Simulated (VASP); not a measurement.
# CaSnF4 (P4/mmm) in VASP: notebook

Runs on CaSnF4. Level: r2SCAN. Tasks: single point.

All numbers are computed with VASP 6.6.1; they aren't measurements. Logs are shortened: lines on timing, memory, paths and dates and some standing lists are left out, and cuts for length are marked.

## 1. The cell of the first run

The structure is tetragonal, space group P4/mmm (No. 123). The conventional cell has a = 4.040 Å, b = 4.040 Å, c = 5.831 Å, α = 90.00°, β = 90.00°, γ = 90.00°. Within 3.2 Å of Ca (site symmetry 4/mmm) lie 8 F at 2.44 Å. Within 3.4 Å of Sn (site symmetry 4/mmm) lie 8 F at 2.55 Å. F (site symmetry 2mm) has 2 Ca at 2.44 Å and 2 Sn at 2.55 Å and 6 F at 2.73 to 3.10 Å within 3.2 Å.

## 2. Single point, r2SCAN

The input, POSCAR:

```
CaSnF4
1.0
    4.0398321793      0.0000000000      0.0000000000
    0.0000000000      4.0398321793      0.0000000000
    0.0000000000      0.0000000000      5.8313988490
Ca Sn F
1 1 4
Direct
    0.0000000000      0.0000000000      0.5000000000
    0.5000000000      0.5000000000      0.0000000000
    0.5000000000      0.0000000000      0.2657380000
    0.5000000000      0.0000000000      0.7342620000
    0.0000000000      0.5000000000      0.7342620000
    0.0000000000      0.5000000000      0.2657380000
```

The input, INCAR.step1:

```
SYSTEM = CaSnF4
PREC = Accurate
ENCUT = 520
ISMEAR = 0
SIGMA = 0.01
LREAL = .False.
LASPH = .True.
NELM = 80
NBANDS = 35
GGA = PE
ALGO = Normal
EDIFF = 1E-4
LWAVE = .True.
LCHARG = .False.
```

The input, INCAR.step2:

```
SYSTEM = CaSnF4
PREC = Accurate
ENCUT = 520
EDIFF = 1E-6
ISMEAR = 0
SIGMA = 0.01
LREAL = .False.
LASPH = .True.
NELM = 80
ALGO = Normal
ISIF = 2
LWAVE = .False.
LCHARG = .False.
METAGGA = R2SCAN
LMIXTAU = .True.
NBANDS = 35
ISTART = 1
```

The input, KPOINTS:

```
regular mesh
0
Gamma
  6 6 4
  0 0 0
```

Potentials or basis: VASP PAW PBE potentials, release 64 (Ca_sv, Sn_d, F).

Run with:

```sh
$ cat potpaw_PBE.64/Ca_sv/POTCAR potpaw_PBE.64/Sn_d/POTCAR potpaw_PBE.64/F/POTCAR > POTCAR
$ cp INCAR.step1 INCAR
$ mpirun -np 1 vasp_std > vasp.out
$ cp INCAR.step2 INCAR
$ mpirun -np 1 vasp_std > vasp.out
```

OUTCAR:

```text
SYSTEM = CaSnF4
   PREC = Accurate
   ENCUT = 520
   EDIFF = 1E-6
   ISMEAR = 0
   LREAL = .False.
   LASPH = .True.
   NELM = 80
   ISIF = 2
   METAGGA = R2SCAN
   ISTART = 1

 ion  position               nearest neighbor table
   1  0.000  0.000  0.500-   3 2.44   4 2.44   5 2.44   6 2.44   5 2.44   6 2.44   3 2.44   4 2.44

   2  0.500  0.500  0.000-   3 2.55   4 2.55   5 2.55   6 2.55   3 2.55   4 2.55   5 2.55   6 2.55

   3  0.500  0.000  0.266-   1 2.44   1 2.44   2 2.55   2 2.55
   4  0.500  0.000  0.734-   1 2.44   1 2.44   2 2.55   2 2.55
   5  0.000  0.500  0.734-   1 2.44   1 2.44   2 2.55   2 2.55
   6  0.000  0.500  0.266-   1 2.44   1 2.44   2 2.55   2 2.55

  LATTYP: Found a simple tetragonal cell.
 ALAT       =     4.0398321793
 C/A-ratio  =     1.4434755183

  Lattice vectors:

 A1 = (   4.0398321793,   0.0000000000,   0.0000000000)
 A2 = (   0.0000000000,   4.0398321793,   0.0000000000)
 A3 = (   0.0000000000,   0.0000000000,   5.8313988490)

Analysis of symmetry for initial positions (statically):
=====================================================================
 Subroutine PRICEL returns:
 Original cell was already a primitive cell.

 Routine SETGRP: Setting up the symmetry group for a
 simple tetragonal supercell.

 Subroutine GETGRP returns: Found 16 space group operations
 (whereof 16 operations were pure point group operations)
 out of a pool of 16 trial point group operations.

The static configuration has the point symmetry D_4h.

Analysis of symmetry for dynamics (positions and initial velocities):
=====================================================================
 Subroutine PRICEL returns:
 Original cell was already a primitive cell.

 Routine SETGRP: Setting up the symmetry group for a
 simple tetragonal supercell.

 Subroutine GETGRP returns: Found 16 space group operations
 (whereof 16 operations were pure point group operations)
 out of a pool of 16 trial point group operations.

The dynamic configuration has the point symmetry D_4h.

 Subroutine INISYM returns: Found 16 space group operations
 (whereof 16 operations are pure point group operations),
 and found     1 'primitive' translations

----------------------------------------------------------------------------------------

                                     Primitive cell

  volume of cell :      95.1699

[... 97 lines left out ...]
   LREAL  =      F    real-space projection
   EDIFFG = 0.1E-04   stopping-criterion for IOM
   NSW    =      0    number of steps for IOM
   IBRION =     -1    ionic relax: 0-MD 1-quasi-New 2-CG
   NFREE  =      0    steps in history (QN), initial steepest desc. (CG)
   ISIF   =      2    stress and relaxation
   ISYM   =      2    0-nonsym 1-usesym 2-fastsym
   POTIM  = 0.5000    time-step for ionic-motion
   TEBEG  =    0.0;   TEEND  =   0.0 temperature during run
   PSTRESS=    0.0 pullay stress
   NELECT =      52.0000    total number of electrons
   NUPDOWN=      -1.0000    fix difference up-down
   EMIN   =  10.00;   EMAX   =-10.00  energy-range for DOS
   EFERMI =   0.00;   METHOD = LEGACY
   ISMEAR =     0;   SIGMA  =   0.01  broadening in eV -4-tet -1-fermi 0-gaus
   EFERMI_NEDOS =   21; number of points for ismear=-14 and -15
   IALGO  =     38    algorithm
   IMIX   =      4    mixing-type and parameters
     AMIX     =   0.40;   BMIX     =  1.00
     AMIX_MAG =   1.60;   BMIX_MAG =  1.00
  volume/ion in A,a.u.               =      15.86       107.04
  Fermi-wavevector in a.u.,A,eV,Ry     =   1.338370  2.529152 24.371216  1.791234
  Thomas-Fermi vector in A             =   2.466846
   LORBIT       =      0    0 simple, 1 ext, 2 COOP (PROOUT), +10 PAW based schemes
   METAGGA = R2SCAN    functional components
   LHFCALC =     F    Hartree Fock is set to
   AEXX    =    0.0000 exact exchange contribution
   IVDW    =     0    specifies the selected vdW correction
   LEPSILON=     F    determine dielectric tensor
   LRPA    =     F    only Hartree local field effects (RPA)
 non-spin polarized calculation
 Gauss-broadening in eV      SIGMA  =   0.01
  energy-cutoff  :      520.00
  volume of cell :       95.17
 maximum number of plane-waves:      2614
   NGX = 15   NGY = 15   NGZ = 21

 number of electron      51.9999987 magnetization

 Free energy of the ion-electron system (eV)
  ---------------------------------------------------
  ext. energy  EPLUGINS =         0.00000000
  ---------------------------------------------------
  free energy    TOTEN  =       -63.56638682 eV

  energy without entropy =      -63.56638682  energy(sigma->0) =      -63.56638682

 E-fermi :   1.5959     XC(G=0):  -9.8880

 val. band max:        1.5227079556   @ k =   0.5000   0.5000   0.5000
 cond. band min:       5.4331184318   @ k =   0.0000   0.0000   0.5000
 fundamental gap:      3.9104104763
 Fermi energy:         1.5958621959

 k-point     1 :       0.0000    0.0000    0.0000
  band No.  band energies     occupation
      1     -38.5297      2.00000
      2     -21.7689      2.00000
      3     -21.7379      2.00000
      4     -21.4057      2.00000
      5     -21.1404      2.00000
      6     -19.1213      2.00000
[... 901 lines left out ...]
     34      10.3935      0.00000
     35      11.9321      0.00000

 [... further k-points ...]

------------------------ aborting loop because EDIFF is reached ----------------------------------------

  FORCE on cell =-STRESS in cart. coord.  units (eV):
  Direction    XX          YY          ZZ          XY          YZ          ZX
  --------------------------------------------------------------------------------------
  -------------------------------------------------------------------------------------
  Total       -2.6169328     -2.6169328     -2.8504131      0.0000000      0.0000000      0.0000000
  in kB      -44.0558676    -44.0558676    -47.9864914      0.0000000      0.0000000      0.0000000
  external PRESSURE =     -45.3660755 kB  Pullay stress =       0.0000000 kB

 VOLUME and BASIS-vectors are now :
 -----------------------------------------------------------------------------
  energy-cutoff  :      520.00
  volume of cell :       95.17
      direct lattice vectors                 reciprocal lattice vectors
     4.039832179  0.000000000  0.000000000     0.247535035  0.000000000  0.000000000
     0.000000000  4.039832179  0.000000000     0.000000000  0.247535035  0.000000000
     0.000000000  0.000000000  5.831398849     0.000000000  0.000000000  0.171485440

 POSITION                                       TOTAL-FORCE (eV/Angst)
 -----------------------------------------------------------------------------------
      0.00000      0.00000      2.91570         0.000000      0.000000      0.000000
      2.01992      2.01992      0.00000         0.000000      0.000000      0.000000
      2.01992      0.00000      1.54962         0.000000      0.000000     -0.065417
      2.01992      0.00000      4.28177         0.000000      0.000000      0.065417
      0.00000      2.01992      4.28177        -0.000000     -0.000000      0.065417
      0.00000      2.01992      1.54962         0.000000     -0.000000     -0.065417
 -----------------------------------------------------------------------------------
    total drift:                                0.000000      0.000000     -0.000000

  FREE ENERGIE OF THE ION-ELECTRON SYSTEM (eV)
  ---------------------------------------------------
  free  energy   TOTEN  =       -63.5663868166 eV

  energy  without entropy=      -63.5663868166  energy(sigma->0) =      -63.56638682
```

OSZICAR.step1:

```text
N       E                     dE             d eps       ncg     rms          rms(c)
DAV:   1     0.660718009197E+03    0.66072E+03   -0.26511E+04  2179   0.183E+03
DAV:   2     0.552318136065E+02   -0.60549E+03   -0.57495E+03  2420   0.533E+02
DAV:   3    -0.299091900827E+02   -0.85141E+02   -0.83999E+02  2311   0.184E+02
DAV:   4    -0.348081173062E+02   -0.48989E+01   -0.48819E+01  3170   0.421E+01
DAV:   5    -0.349493476336E+02   -0.14123E+00   -0.14099E+00  3168   0.579E+00    0.113E+01
DAV:   6    -0.314568143534E+02    0.34925E+01   -0.13459E+01  2692   0.223E+01    0.425E+00
DAV:   7    -0.313904929848E+02    0.66321E-01   -0.70156E-01  2676   0.529E+00    0.236E+00
DAV:   8    -0.313650631649E+02    0.25430E-01   -0.19352E-01  2737   0.616E+00    0.393E-01
DAV:   9    -0.313715251046E+02   -0.64619E-02   -0.34311E-02  2794   0.125E+00    0.175E-01
DAV:  10    -0.313748758316E+02   -0.33507E-02   -0.44303E-03  2634   0.634E-01    0.684E-02
DAV:  11    -0.313752663534E+02   -0.39052E-03   -0.67533E-04  2251   0.176E-01    0.263E-02
DAV:  12    -0.313753643281E+02   -0.97975E-04   -0.11568E-04  1892   0.670E-02
   1 F= -.31375364E+02 E0= -.31375364E+02  d E =-.285824E-23
```

It took 2.2 min on 1 thread of Intel Xeon 6975P-C (Granite Rapids), shared host; peak memory 0.26 GiB.

What came out:

```yaml
Free_energy: -63.5664 eV
Pressure: -4.5 GPa
Largest_force: 0.065 eV/Å
Band_gap_on_the_k_mesh: 3.91 eV, indirect (least direct gap 4.26 eV)
```

Forces on the atoms (eV/Å):
```
Ca   0.000  0.000  0.000
Sn   0.000  0.000  0.000
F    0.000  0.000 -0.065
F    0.000  0.000  0.065
F    0.000  0.000  0.065
F    0.000  0.000 -0.065
```

Stress tensor (GPa, compression positive):
```
-4.41  0.00  0.00
 0.00 -4.41  0.00
 0.00  0.00 -4.80
```

Caveat: the PAW data sets were made with another functional, which shifts forces and pressure a little; spin-orbit coupling is left out, which moves the levels of the heavy elements.

## 3. Single point, r2SCAN

This run uses another cell than the first one, of 16.27 Å³/atom, 1.026 times its volume.

Changes to POSCAR since step 2:

```diff
@@ -2,5 +2,5 @@
 1.0
-    4.0398321793      0.0000000000      0.0000000000
-    0.0000000000      4.0398321793      0.0000000000
-    0.0000000000      0.0000000000      5.8313988490
+    4.0745105465      0.0000000000      0.0000000000
+    0.0000000000      4.0745105465      0.0000000000
+    0.0000000000      0.0000000000      5.8814562231
 Ca Sn F
```

The input, INCAR.step1:

```
SYSTEM = CaSnF4
  ALGO = Normal
  EDIFF = 1E-4
  ENCUT = 520
  GGA = PE
  ISMEAR = 0
  LASPH = .TRUE.
  LCHARG = .FALSE.
  LREAL = .FALSE.
  LWAVE = .TRUE.
  NBANDS = 35
  NELM = 60
  PREC = Accurate
  SIGMA = 0.01
```

The input, INCAR.step2:

```
SYSTEM = CaSnF4
  ALGO = Normal
  EDIFF = 1E-7
  ENCUT = 520
  ISIF = 2
  ISMEAR = 0
  ISTART = 1
  LASPH = .TRUE.
  LCHARG = .FALSE.
  LMIXTAU = .TRUE.
  LREAL = .FALSE.
  LWAVE = .FALSE.
  METAGGA = R2SCAN
  NBANDS = 35
  NELM = 60
  PREC = Accurate
  SIGMA = 0.01
```

The input, KPOINTS:

```
k-points
0
G
  6 6 4
  0 0 0
```

Potentials or basis: VASP PAW PBE potentials, release 64 (Ca_sv, Sn_d, F).

Run with:

```sh
$ cat potpaw_PBE.64/Ca_sv/POTCAR potpaw_PBE.64/Sn_d/POTCAR potpaw_PBE.64/F/POTCAR > POTCAR
$ cp INCAR.step1 INCAR
$ mpirun -np 1 vasp_std > vasp.out
$ cp INCAR.step2 INCAR
$ mpirun -np 1 vasp_std > vasp.out
```

Run time: 2.7 min. Hardware: 1 thread of Intel Xeon 6975P-C (Granite Rapids), shared host; peak memory 0.27 GiB.

It converged, with:

```yaml
Free_energy: -63.4897 eV
Pressure: -6.0 GPa
Largest_force: 0.080 eV/Å
Band_gap_on_the_k_mesh: 3.97 eV, indirect (least direct gap 4.30 eV)
```

Forces on the atoms (eV/Å):
```
Ca   0.000  0.000  0.000
Sn   0.000  0.000  0.000
F    0.000  0.000 -0.080
F    0.000  0.000  0.080
F    0.000  0.000  0.080
F    0.000  0.000 -0.080
```

Stress tensor (GPa, compression positive):
```
-5.87  0.00  0.00
 0.00 -5.87  0.00
 0.00  0.00 -6.37
```

Levels at points of the mesh, in eV from the valence-band top:
```
           k point  band 22  band 23  band 24  band 25  band 26  band 27  band 28  band 29  band 30  band 31
(0.00, 0.00, 0.00)    -2.57    -2.46    -2.46    -2.35    -1.63     5.02     6.45     6.45     6.54     7.66
(0.50, 0.00, 0.00)    -3.05    -2.99    -2.60    -2.44    -0.27     4.03     6.33     6.79     7.28     7.57
(0.50, 0.50, 0.00)    -2.53    -2.36    -2.31    -2.26    -0.29     4.90     4.90     6.71     6.77     7.41
(0.00, 0.00, 0.50)    -2.62    -2.62    -2.47    -2.47    -0.68     3.97     6.48     6.48     7.08     7.67
(0.50, 0.00, 0.50)    -3.22    -3.09    -3.03    -2.98    -0.03     4.53     5.90     6.88     7.40     7.53
(0.50, 0.50, 0.50)    -2.56    -2.36    -2.35    -2.27     0.00     5.05     5.05     6.69     7.35     7.64
```

Caveat: the PAW data sets were made with another functional, which shifts forces and pressure a little; spin-orbit coupling is left out, which moves the levels of the heavy elements.

(Part 1 of 2 ends here.)
